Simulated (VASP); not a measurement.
A run of VASP 6.6.1:

File INCAR:

```
SYSTEM = FeB2
ALGO = Fast
EDIFF = 1E-6
EDIFFG = -0.04
ENCUT = 600
GGA = PE
IBRION = 2
ISIF = 3
ISMEAR = 0
ISPIN = 2
LASPH = .True.
LCHARG = .False.
LMAXMIX = 4
LORBIT = 11
LREAL = .False.
LWAVE = .False.
MAGMOM = 2.4 0 0
NELM = 150
NSW = 60
PREC = Accurate
SIGMA = 0.1
```

The input KPOINTS:

```
k-points
0
Gamma
  6 6 6
  0 0 0
```

File POSCAR:

```
FeB2
1.0
    3.0450010000      0.0000000000      0.0000000000
   -1.5225010000      2.6370480000      0.0000000000
    0.0000000000      0.0000000000      3.0350000000
Fe B
1 2
Direct
    0.0000000000      0.0000000000      0.0000000000
    0.3333330000      0.6666670000      0.5000000000
    0.6666670000      0.3333330000      0.5000000000
```

Potentials or basis: VASP PAW PBE potentials, release 64 (Fe, B).

Run with:

```bash
$ cat potpaw_PBE.64/Fe/POTCAR potpaw_PBE.64/B/POTCAR > POTCAR
$ mpirun -np 1 vasp_std > vasp.out
```

Hardware: 1 thread of Intel(R) Xeon(R) Platinum 8488C (Sapphire Rapids), with other jobs on the host.

Problem. Estimate the wall time of this run.

Solution. Wall time 120 s on 1 thread of Intel(R) Xeon(R) Platinum 8488C (Sapphire Rapids), with other jobs on the host, peak memory 0.17 GiB. Counts: scf iterations 151, k points 28, ion steps 17.
